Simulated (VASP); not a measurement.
Write the native input for VASP 6.6.1 that does the following.

- Task: single point
- Functional: PBEsol
- Potentials or basis: VASP PAW PBE potentials, release 64 (In_d, Au)
- Cutoff: 520 eV
- k mesh: 6 × 6 × 6
- Occupations: fermi-dirac, width 0.1 eV
- Spin: no spin polarisation
- Dipole correction: no
- Further INCAR settings: ALGO = Normal; EDIFF = 1e-07; NBANDS = 26

The structure of In2Au lies in POSCAR:

```
In2Au
1.0
    0.0000000000      3.2510000000      3.2510000000
    3.2510000000      0.0000000000      3.2510000000
    3.2510000000      3.2510000000      0.0000000000
In Au
2 1
Direct
    0.2500000000      0.2500000000      0.2500000000
    0.7500000000      0.7500000000      0.7500000000
    0.0000000000      0.0000000000      0.0000000000
```

One way to write it, as run:

INCAR

```
ALGO     = Normal         # electronic algorithm
EDIFF    = 1E-7           # SCF threshold, eV
ENCUT    = 520            # plane-wave cutoff, eV
GGA      = PS             # functional
ISIF     = 2              # what is computed and relaxed
ISMEAR   = -1             # smearing method
LASPH    = T              # aspherical terms in the spheres
LCHARG   = F              # write CHGCAR
LREAL    = F              # projectors in reciprocal space
LWAVE    = F              # write WAVECAR
NBANDS   = 26             # bands
NELM     = 100            # most SCF steps
PREC     = Accurate       # precision mode
SIGMA    = 0.1            # smearing width, eV
```

KPOINTS

```
k-points
0
Gamma
  6 6 6
```

Potentials or basis: VASP PAW PBE potentials, release 64 (In_d, Au).

Launch:

```console
$ cat potpaw_PBE.64/In_d/POTCAR potpaw_PBE.64/Au/POTCAR > POTCAR
$ mpirun -np 1 vasp_std > vasp.out
```

Results of the run:

```json
{
  "Pressure": "1.5 GPa"
}
```

Caveat: the PAW data sets were made with another functional, which shifts forces and pressure a little.

Wall time 29 s on 1 thread of Intel(R) Xeon(R) Platinum 8259CL CPU @ 2.50GHz (Skylake/Cascade Lake) (shared host), peak memory 0.21 GiB.
